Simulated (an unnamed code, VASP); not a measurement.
# TaC in two plane-wave programs

One calculation is typed for both programs; each brings its own data sets. How far apart do they land? The cell is taken from a series of runs on this material, whose earlier steps may have relaxed, scaled, displaced or heated it; both programs get it as it stands.

Calculated with the unnamed code; plane waves, with VASP 6.6.1 beside it; PBEsol.

### 1. The structure

The structure is trigonal, space group R-3m (No. 166). The conventional cell has a = 3.076 Å, b = 3.076 Å, c = 7.800 Å, α = 90.00°, β = 90.00°, γ = 120.00°. C has 6 Ta at 2.20 Å nearest. Nearest to Ta lie 6 C at 2.20 Å. Farther neighbours are not listed.

### 2. The unnamed code: zone-centre phonons, PBEsol

The unnamed code runs on its PAW soft_1 files.

Second derivatives magnify differences that forces hide, and they need a tight electronic threshold.

input.yaml reads:

```yaml
crystal:
  lattice:
    - [0.0508029407, 2.226169124, 2.226169124]
    - [2.226169124, 0.0508029407, 2.226169124]
    - [2.226169124, 2.226169124, 0.0508029407]
  atoms:
    - { symbol: C, position: [0.5, 0.5, 0.5] }
    - { symbol: Ta, position: [0.0, 0.0, 0.0] }
kpoints:
  mp_grid: { grid: [16, 16, 16] }
hamiltonian:
  xc: pbesol
  pseudopotentials: { kind: paw, paw: { folder: soft_1 }, xc_functional: pbe }
scf:
  occupations: { method: methfessel_paxton, width: 0.2 }
output:
  eigenvalues: true
phonons:
  method: dfpt
```

The run is started by

```bash
> dft run input.yaml --threads 4 --pin off --max-ram 10240MiB --backend cpu --events-out ev --progress --plain --runs-dir out
```

Numbers of over 12 decimals in the logs are rounded to 6 here.

The log of the run:

```text
Engine: dft, aarch64-unknown-linux-gnu
Pseudopotentials: kind: paw
Pseudopotential: C, paw, valence charge 4, recommended cutoff 420 eV (normal), soft_1/C.paw
Pseudopotential: Ta, paw, valence charge 13, recommended cutoff 420 eV (normal), soft_1/Ta.paw
Functional definition: PBEsol
  exchange = pbesol_x
  correlation = pbesol_c
Crystal: 2 atoms, lattice volume = 21.310 Å³
Basis set: ecut = 420 eV, 423 PW (Γ), exchange–correlation on 48×48×48 points (8 copies of the dense FFT grid, shifted against one another)
Bands: 13, of which v1, the nominal top of the filled ones, is band 9 counted from 1 (8 counted from 0)
Symmetry: 12 space group operations
k-points: 1098 of 4096 (irreducible under 2 space group operations, time reversal used)
Non-local potential: C, projectors of the file, l = 0: 2, l = 1: 2, l = 2: 1
Non-local potential: Ta, projectors of the file, l = 0: 3, l = 1: 2, l = 2: 2, l = 3: 1
PAW form: soft (Blöchl's): semilocal exchange-correlation on the pseudo side does not see the compensation charge
PAW frozen core: C, regenerated for the run's functional, and the local potential with it (the file was generated under x = pbe(κ = 0.804, μ = 0.219515), c = pbe(β = 0.066725))
PAW frozen core: Ta, regenerated for the run's functional, and the local potential with it (the file was generated under x = pbe(κ = 0.804, μ = 0.219515), c = pbe(β = 0.066725))
PAW one-centre angular grid: C, 110 points (default); XC on 64 Gauss nodes
PAW one-centre angular grid: Ta, 590 points (default); XC on 64 Gauss nodes
Initial density: superposition of atomic densities (chi_scale 0.1, normalization cell, long waves kept (reshape's long-wave potential 0.00 eV rms))
Initial wavefunctions: pseudopotential atomic-orbital guess
Functional: x = pbesol(κ = 0.804, μ = 0.123457), c = pbesol(β = 0.046)
SCF iter   1: F=—  HF=-10056.289899 eV  |F-HF|=—  |Δ(HF+E_count)|=         —  Δρ=1.06e-1  dr2=3.33e0  ethr=3.10e-3  ⟨swp⟩=5.0  Hψ=153622  notcnv=0  defer=1
automatic band count: the SCF goes on with 17 bands, as 13 were too few: they end inside the smearing window of the response
preconditioner: auto → none  [metal: Δε(μ)=0.051 eV  Ē_g=15.654 eV  σ=0.200 eV  W_gap=0.21  n_scr=8 (ndim 8)  ℏωp=24.1 eV  f_vac=0.000  D(μ)=0.61/eV (n_scr^D=0)  sad-step TF]
SCF iter   2: F=—  HF=-10055.924934 eV  |F-HF|=—  |Δ(HF+E_count)|=   3.65e-1  S|Δr|=    0.00e0  Δρ=8.00e-2  dr2=1.90e0  ethr=3.10e-3  ⟨swp⟩=1.5  Hψ=28034  notcnv=0  defer=562
SCF iter   3: F=—  HF=-10055.454368 eV  |F-HF|=—  |Δ(HF+E_count)|=   4.71e-1  S|Δr|=    0.00e0  Δρ=2.01e-2  dr2=1.16e-1  ethr=3.10e-3  ⟨swp⟩=2.0  Hψ=25932  notcnv=0  defer=562
SCF iter   4: F=—  HF=-10055.424094 eV  |F-HF|=—  |Δ(HF+E_count)|=   3.03e-2  S|Δr|=    0.00e0  Δρ=7.83e-4  dr2=7.60e-5  ethr=6.81e-4  ⟨swp⟩=1.1  Hψ=26886  notcnv=0  defer=2844
SCF iter   5: F=—  HF=-10055.424142 eV  |F-HF|=—  |Δ(HF+E_count)|=   4.78e-5  S|Δr|=    0.00e0  Δρ=1.14e-4  dr2=1.05e-6  ethr=4.47e-7  ⟨swp⟩=2.2  Hψ=21949  notcnv=0  defer=2913
SCF iter   6: F=—  HF=-10055.424142 eV  |F-HF|=—  |Δ(HF+E_count)|=   3.13e-7  S|Δr|=    0.00e0  Δρ=1.94e-5  dr2=2.61e-8  ethr=6.18e-9  ⟨swp⟩=2.7  Hψ=24780  notcnv=0  defer=3053
SCF iter   7: F=—  HF=-10055.424142 eV  |F-HF|=—  |Δ(HF+E_count)|=   5.58e-9  S|Δr|=    0.00e0  Δρ=2.99e-6  dr2=1.20e-9  ethr=1.53e-10  ⟨swp⟩=1.8  Hψ=20490  notcnv=0  defer=3053
SCF iter   8: F=-10055.424142 eV  HF=-10055.424142 eV  |F-HF|=9.09e-12  |Δ(HF+E_count)|=  2.73e-11  S|Δr|=    0.00e0  Δρ=2.84e-7  dr2=7.28e-12  ethr=1.00e-12  ⟨swp⟩=10.0  Hψ=99525  notcnv=0
SCF 1 converged in 8 iterations: F = -10055.424142 eV  dr2 = 7.28e-12
  greatest PAW one-centre occupation: 0.999 electrons in one spin orbital (limit 2), on the Ta atom at site 1 (counted from 0), in its partial waves of l = 0
DFPT response loops at Γ: preconditioner auto → Kerker (q_TF=auto, 2.627 Å⁻¹) (partly filled bands, converged f_vac=0.000); β = 1.00, the filter's whole step (`scf.mixing.beta` (0.50) is not read by the response loops under this deck's `scf.mixing.preconditioner`; to damp them name `kerker` or `kerker_dos`, under which they read `scf.mixing.beta`, and type it under 1.00, their step now; both keys bind the ground state too); Broyden in place of MSR1
SCF converged after 8 iterations
Stability not checked: this state was not tested for a lower state beside it, because cold or Methfessel-Paxton smearing, or corrected tetrahedra, fill the levels in a way that the test cannot read (fill_not_monotonic; see scf.lower_state_search)
Free energy (F): -10055.424142 eV
Harris-Foulkes:  -10055.424142 eV  (|F-HF|=9.09e-12)
Internal energy: -10055.425995 eV  (E = F + TS)
E sigma→0 (E₀):  -10055.424605 eV
Entropy (-TS):   0.001853 eV (0.926 meV/atom)
Fermi energy:    20.532713 eV
Step filling:    the computed levels leave a gap of 0.0126 eV = 0.1 smearing widths at the electron count; against every level under it full and every level over it empty, smearing changes F+E_penalty+E_count by +0.238 meV and its σ→0 estimate by -0.225 meV
--- Per-component energies (eV) ---
  E_band       = -54.870897
  E_kinetic    = 482.949256
  E_local      = -524.998780  (includes V_loc(G=0)·N_el)
  E_nonlocal   = 15.231197
  E_hartree    = 189.588905
  E_xc         = -367.799698
  E_vxc        = -294.252006  (∫ρ·V_xc dr)
  E_paw        = -8277.611023  (= ΣΔE_a)
  E_vpaw       = -112.978501  (= ΣTr[D̂ρ^β])
  E_aug_tail   = 0.000117  (compensation charges beyond the density's cutoff)
  E_ewald      = -1573.020781
  E_core_change = 0.234813  (= ΣΔE_core)
  E_smearing   = 0.001853  (= −TS)
  E_closure    = -0.000000  (closes the sum)
  Σ components = -10055.424142   (vs F -10055.424142, Δ=0.00e0)
--- Band table (eV; the first three rows and the last of 1098) ---
  k-point 0: bands = [... 5 lower, 18.7775, 19.3088, 19.3088, 19.8894, 20.1719, 20.1719, 21.2789, 21.2789, ... 4 higher]
  k-point 1: bands = [... 5 lower, 18.5661, 18.6948, 19.0864, 19.5182, 19.7250, 20.4963, 22.1297, 22.1826, ... 4 higher]
  k-point 2: bands = [... 5 lower, 17.5900, 17.7981, 18.1594, 19.6037, 19.9363, 20.8978, 23.5431, 23.5899, ... 4 higher]
  k-point 1097: bands = [... 5 lower, 11.5132, 15.1168, 15.1168, 23.2650, 23.2650, 24.2715, 26.2080, 30.7569, ... 4 higher]
--- Phonons (Γ-DFPT): 2 representative perturbations + reference, on 1098 of 4096 k-points (Σ response iterations 6) ---
  k mesh reduced under 2 symmetry operations, with k and −k counted as one. Each operation leaves every solved perturbation unchanged. A smaller set is not used because it would not reduce the number of displacements times k-points to solve
  ASR residual: 5.689e-5 → 0.000e0 eV/Å²; symmetrization residual: 6.408e-8 eV/Å²
  ASR residual per site (eV/Å²): 5.69e-5 4.57e-5
  Γ frequencies (cm⁻¹): 0.00 0.00 0.00 586.24 594.92 594.92
  non-analytic LO–TO correction: not included (Born effective charges unavailable; polar crystals: no LO–TO splitting at Γ)
```

Elapsed: 27 s, on 4 threads of Arm Neoverse V1, shared host; peak memory 1.2 GiB.

The column dr2 measures how far the density is from self-consistency, as an energy; F and HF (Harris–Foulkes) agree once it is small.

### 3. VASP: zone-centre phonons, PBEsol

The same cell, functional, mesh and smearing now go to VASP, with its own data sets.

Lines of VASP's logs that name or quote its potential files are left out.

INCAR reads:

```
SYSTEM = TaC
PREC = Accurate
ENCUT = 600
EDIFF = 1E-08
NELM = 120
ISMEAR = 1
SIGMA = 0.2
LREAL = .FALSE.
ALGO = Normal
GGA = PS
NBANDS = 13
LASPH = .TRUE.
LORBIT = 11
LWAVE = .FALSE.
LCHARG = .FALSE.
ISIF = 2
IBRION = 8
GGA_COMPAT = .FALSE.
KPAR = 2
```

POSCAR reads:

```
TaC
1.0
    0.0508029407      2.2261691240      2.2261691240
    2.2261691240      0.0508029407      2.2261691240
    2.2261691240      2.2261691240      0.0508029407
C Ta
1 1
Direct
    0.5000000000      0.5000000000      0.5000000000
    0.0000000000      0.0000000000      0.0000000000
```

KPOINTS reads:

```
Automatic mesh
0
Gamma
16 16 16
0 0 0
```

PAW data sets: C and Ta_pv (PBE family, release 64).

The run is started by

```bash
> mpirun -np 2 vasp_std
```

The log of the run:

```text
[banner, memory and clock lines left out]
running    2 mpi-ranks, on    1 nodes
 distrk:  each k-point on    1 cores,    2 groups
 distr:  one band on    1 cores,    1 groups

 POSCAR found type information on POSCAR C Ta
 POSCAR found :  2 types and       2 ions
|                                                                             |
|               ----> ADVICE to this user running VASP <----                  |
|                                                                             |
|     You enforced a specific xc type in the INCAR file but a different       |
|     [... a line on the potential file left out ...]
|     I HOPE YOU KNOW WHAT YOU ARE DOING!                                     |
|                                                                             |

 LDA part: xc-table for (Slater+PW92), standard interpolation
 POSCAR, INCAR and KPOINTS ok, starting setup
 FFT: planning ... GRIDC
 FFT: planning ... GRID_SOFT
 FFT: planning ... GRID
 WAVECAR not read
 entering main loop
       N       E                     dE             d eps       ncg     rms          rms(c)
DAV:   1     0.878954771787E+02    0.87895E+02   -0.86674E+03 10842   0.127E+03
DAV:   2    -0.236451113603E+02   -0.11154E+03   -0.10632E+03 13037   0.322E+02
DAV:   3    -0.267075183817E+02   -0.30624E+01   -0.30317E+01 13201   0.473E+01
DAV:   4    -0.267290360212E+02   -0.21518E-01   -0.21505E-01 12045   0.427E+00
DAV:   5    -0.267291712772E+02   -0.13526E-03   -0.13525E-03 13247   0.313E-01    0.265E+01
DAV:   6    -0.235532020820E+02    0.31760E+01   -0.81262E+00 12634   0.261E+01    0.101E+01
DAV:   7    -0.235177832524E+02    0.35419E-01   -0.40496E-01 12557   0.498E+00    0.637E+00
DAV:   8    -0.234896475597E+02    0.28136E-01   -0.93807E-02 12912   0.228E+00    0.111E+00
DAV:   9    -0.234848841052E+02    0.47635E-02   -0.12894E-02 12702   0.727E-01    0.112E-01
DAV:  10    -0.234848537979E+02    0.30307E-04   -0.69425E-04 13352   0.322E-01    0.418E-02
DAV:  11    -0.234848221214E+02    0.31677E-04   -0.56666E-05 13048   0.764E-02    0.907E-03
DAV:  12    -0.234848218344E+02    0.28694E-06   -0.82036E-06 13067   0.253E-02    0.349E-03
DAV:  13    -0.234848214565E+02    0.37797E-06   -0.31349E-07 13152   0.504E-03    0.285E-03
DAV:  14    -0.234848214367E+02    0.19793E-07   -0.63739E-08 12882   0.201E-03    0.241E-04
DAV:  15    -0.234848214426E+02   -0.59267E-08   -0.22184E-09  5866   0.447E-04
   1 F= -.23484821E+02 E0= -.23485408E+02  d E =0.175943E-02
 Linear response reoptimize wavefunctions to high precision
DAV:   1    -0.234848214426E+02   -0.35016E-10   -0.26919E-10  6901   0.160E-04
 Linear response DOF=           2
 Linear response progress:
  Degree of freedom:   1/  2
       N       E                     dE             d eps       ncg     rms          rms(c)
RMM:   1    -0.124977434489E+00   -0.12498E+00    0.30691E-02 63443   0.217E+00
RMM:   2    -0.120339803799E+00    0.46376E-02   -0.34600E-03 49467   0.410E-01    0.154E-01
RMM:   3    -0.120656678482E+00   -0.31687E-03   -0.86501E-04 43833   0.185E-01    0.724E-02
RMM:   4    -0.121538425956E+00   -0.88175E-03   -0.46013E-04 46362   0.129E-01    0.169E-02
RMM:   5    -0.121575793305E+00   -0.37367E-04   -0.18522E-05 51380   0.334E-02    0.341E-03
RMM:   6    -0.121588037150E+00   -0.12244E-04   -0.14419E-06 51823   0.762E-03    0.126E-03
RMM:   7    -0.121579615903E+00    0.84212E-05   -0.17361E-07 53102   0.236E-03    0.226E-04
RMM:   8    -0.121581938106E+00   -0.23222E-05   -0.29249E-08 53902   0.762E-04    0.116E-04
RMM:   9    -0.121580682652E+00    0.12555E-05   -0.98344E-09 52632   0.288E-04    0.139E-05
RMM:  10    -0.121580646785E+00    0.35867E-07   -0.18422E-08 59541   0.905E-05    0.765E-06
RMM:  11    -0.121580714152E+00   -0.67367E-07   -0.60181E-09 55548   0.282E-05    0.199E-06
RMM:  12    -0.121580740656E+00   -0.26504E-07    0.11194E-09 54801   0.109E-05    0.925E-07
RMM:  13    -0.121580733238E+00    0.74180E-08   -0.83104E-10 44403   0.396E-06    0.418E-07
 first order change of Fermi-energy  -0.20500E-04
 force on displaced ion       1 direction 1 : -14.568   0.140   0.140
 Linear response progress:
  Degree of freedom:   2/  2
       N       E                     dE             d eps       ncg     rms          rms(c)
RMM:   1    -0.140261120929E+00   -0.14026E+00    0.10871E+01 29223   0.265E+01
RMM:   2    -0.169548276505E+00   -0.29287E-01   -0.27185E-02 44206   0.159E+00    0.121E-01
RMM:   3    -0.168584319741E+00    0.96396E-03   -0.20343E-03 53636   0.345E-01    0.600E-02
RMM:   4    -0.167802283603E+00    0.78204E-03   -0.26983E-04 57297   0.128E-01    0.203E-02
RMM:   5    -0.167560360505E+00    0.24192E-03   -0.24271E-05 58371   0.293E-02    0.481E-03
RMM:   6    -0.167543873043E+00    0.16487E-04   -0.39304E-06 55901   0.101E-02    0.988E-04
RMM:   7    -0.167540953434E+00    0.29196E-05   -0.18935E-06 59493   0.332E-03    0.345E-04
RMM:   8    -0.167541710503E+00   -0.75707E-06   -0.89248E-07 58619   0.137E-03    0.110E-04
RMM:   9    -0.167542932648E+00   -0.12221E-05   -0.59583E-07 56229   0.649E-04    0.342E-05
RMM:  10    -0.167543246207E+00   -0.31356E-06   -0.31046E-07 59066   0.333E-04    0.149E-05
RMM:  11    -0.167543405411E+00   -0.15920E-06   -0.15224E-07 61683   0.176E-04    0.220E-06
RMM:  12    -0.167543409291E+00   -0.38799E-08   -0.85360E-08 60479   0.954E-05    0.205E-06
 first order change of Fermi-energy   0.29738E-03
 force on displaced ion       2 direction 1 : -14.570   0.140   0.140
 Linear response finished
```

From OUTCAR (step 3):

```text
ion  position               nearest neighbor table
   1  0.500  0.500  0.500-   2 2.20   2 2.20   2 2.20   2 2.20   2 2.20   2 2.20
   2  0.000  0.000  0.000-   1 2.20   1 2.20   1 2.20   1 2.20   1 2.20   1 2.20

  LATTYP: Found a trigonal (rhomboedric) cell.
 ALAT       =     3.1486884374
 COS(alpha) =     0.5226846871

 Subroutine GETGRP returns: Found 12 space group operations
 (whereof 12 operations were pure point group operations)

The static configuration has the point symmetry D_3d.

 Found    417 irreducible k-points:

   k-points           NKPTS =    417   k-points in BZ     NKDIM =    417   number of bands    NBANDS=     13

   dimension x,y,z NGX =    28 NGY =   28 NGZ =   28
   dimension x,y,z NGXF=    56 NGYF=   56 NGZF=   56

   ENCUT  =  600.0 eV  44.10 Ry    6.64 a.u.   6.29  6.29  6.29*2*pi/ulx,y,z

   NELECT =      15.0000    total number of electrons

 k-points in reciprocal lattice and weights: Automatic mesh
   0.00000000  0.00000000  0.00000000       0.000
   0.06250000  0.00000000  0.00000000       0.001
   0.12500000  0.00000000  0.00000000       0.001
   0.18750000  0.00000000  0.00000000       0.001
   0.25000000  0.00000000  0.00000000       0.001
   0.31250000  0.00000000 -0.00000000       0.001
   0.37500000  0.00000000  0.00000000       0.001
   0.43750000  0.00000000  0.00000000       0.001
   0.50000000  0.00000000  0.00000000       0.001
[...]
-0.43750000  0.50000000  0.43750000       0.001
   0.50000000  0.50000000  0.50000000       0.000

 average (electrostatic) potential at core
       1 -46.5328       2 -34.5111

  Total        1.3984798      1.3984798      1.3984798     -0.6396080     -0.6396080     -0.6396080
  in kB      105.1444790    105.1444790    105.1444790    -48.0888257    -48.0888257    -48.0888257
  external PRESSURE =     105.1444790 kB  Pullay stress =       0.0000000 kB

  energy-cutoff  :      600.00
  volume of cell :       21.31
      direct lattice vectors                 reciprocal lattice vectors
     0.050802941  2.226169124  2.226169124    -0.232439411  0.227253310  0.227253310
     2.226169124  0.050802941  2.226169124     0.227253310 -0.232439411  0.227253310
     2.226169124  2.226169124  0.050802941     0.227253310  0.227253310 -0.232439411

 POSITION                                       TOTAL-FORCE (eV/Angst)
 -----------------------------------------------------------------------------------
      2.25157      2.25157      2.25157         0.000000     -0.000000      0.000000
      0.00000      0.00000      0.00000        -0.000000      0.000000     -0.000000
 -----------------------------------------------------------------------------------
    total drift:                                0.000000      0.000000      0.000000

 Eigenvectors and eigenvalues of the dynamical matrix
 ----------------------------------------------------

   1 f  =   17.864514 THz   112.246052 2PiTHz  595.896046 cm-1    73.881660 meV
             X         Y         Z           dx          dy          dz
      2.251571  2.251571  2.251571     0.684743   -0.684743   -0.000000
      0.000000  0.000000  0.000000    -0.176430    0.176430    0.000000

   2 f  =   17.864514 THz   112.246052 2PiTHz  595.896046 cm-1    73.881660 meV
             X         Y         Z           dx          dy          dz
      2.251571  2.251571  2.251571    -0.395336   -0.395336    0.790673
      0.000000  0.000000  0.000000     0.101862    0.101862   -0.203724

   3 f  =   17.608311 THz   110.636282 2PiTHz  587.350039 cm-1    72.822091 meV
             X         Y         Z           dx          dy          dz
      2.251571  2.251571  2.251571    -0.559091   -0.559091   -0.559091
      0.000000  0.000000  0.000000     0.144051    0.144051    0.144051

   4 f/i=    0.000203 THz     0.001277 2PiTHz    0.006777 cm-1     0.000840 meV
             X         Y         Z           dx          dy          dz
      2.251571  2.251571  2.251571     0.144051    0.144051    0.144051
      0.000000  0.000000  0.000000     0.559091    0.559091    0.559091

   5 f/i=    0.000324 THz     0.002039 2PiTHz    0.010824 cm-1     0.001342 meV
             X         Y         Z           dx          dy          dz
      2.251571  2.251571  2.251571    -0.146541    0.195834   -0.049293
      0.000000  0.000000  0.000000    -0.568740    0.760052   -0.191313

   6 f/i=    0.000324 THz     0.002039 2PiTHz    0.010824 cm-1     0.001342 meV
             X         Y         Z           dx          dy          dz
      2.251571  2.251571  2.251571     0.141525    0.056146   -0.197670
      0.000000  0.000000  0.000000     0.549271    0.217908   -0.767179

 ELASTIC MODULI CONTR FROM IONIC RELAXATION (kBar)
 Direction    XX          YY          ZZ          XY          YZ          ZX
 --------------------------------------------------------------------------------
 XX           0.0000      0.0000      0.0000      0.0000      0.0000      0.0000
 YY           0.0000      0.0000      0.0000      0.0000      0.0000      0.0000
 ZZ           0.0000      0.0000      0.0000      0.0000      0.0000      0.0000
 XY           0.0000      0.0000      0.0000      0.0000      0.0000      0.0000
 YZ           0.0000      0.0000      0.0000      0.0000      0.0000      0.0000
 ZX           0.0000      0.0000      0.0000      0.0000      0.0000      0.0000
 --------------------------------------------------------------------------------
```

This run has no spin polarisation. Its electron count is odd, so without a moment it is a metal by construction. Energies printed during the response cycles are not total energies of the cell. The PAW data sets were made with PBE, which is usual practice but a small mismatch for other functionals.

### 4. Differences

Known differences besides the potentials themselves: the data sets hold 17 valence electrons in the unnamed code (on its PAW soft_1 files) and 15 in VASP; the cutoff is 420 eV in the unnamed code and 600 eV in VASP; the unnamed code makes its cores anew for this functional, VASP keeps those of its PBE data sets. Total energies have different zeros and are not compared.

Compared:

```
                  quantity  unnamed  VASP  difference
     optical mode 1 (cm⁻¹)   586.2  587.4     -0.19 %
optical mode 2 to 3 (cm⁻¹)   594.9  595.9     -0.16 %
```

Modes are paired by rising frequency, not by their patterns, so a pair may set unlike modes beside each other; they are those without the splitting of longitudinal modes.

### 5. What came out

- r.m.s. difference of the optical zone-centre modes, each program's sorted by frequency (zone-centre phonons, PBEsol): 1.0 cm⁻¹

What this shows: The r.m.s. difference of the optical zone-centre modes, each program's sorted by frequency is 1.0 cm⁻¹ (zone-centre phonons, PBEsol). The data sets hold unlike numbers of valence electrons (17 in the unnamed code and 15 in VASP), so part of the differences may come from the potentials. Such differences can come from data sets, numerical settings and the points named under the comparisons, not from the functional's error against experiment.

[Lines on the potential files, build, host, timing and source positions are cut from VASP's logs without a mark.]

[Logs are printed without paths, hosts, clocks, repeated set-up lines and the standing remarks that a program may print on its own settings, such as how far it seeks lower states.]

[Hosts, paths, dates, database ids (printed as entryN), source tags and the programs' standing remarks are cut or masked in the printed files.]

[VASP runs that did not converge can be left out without a line of their own.]
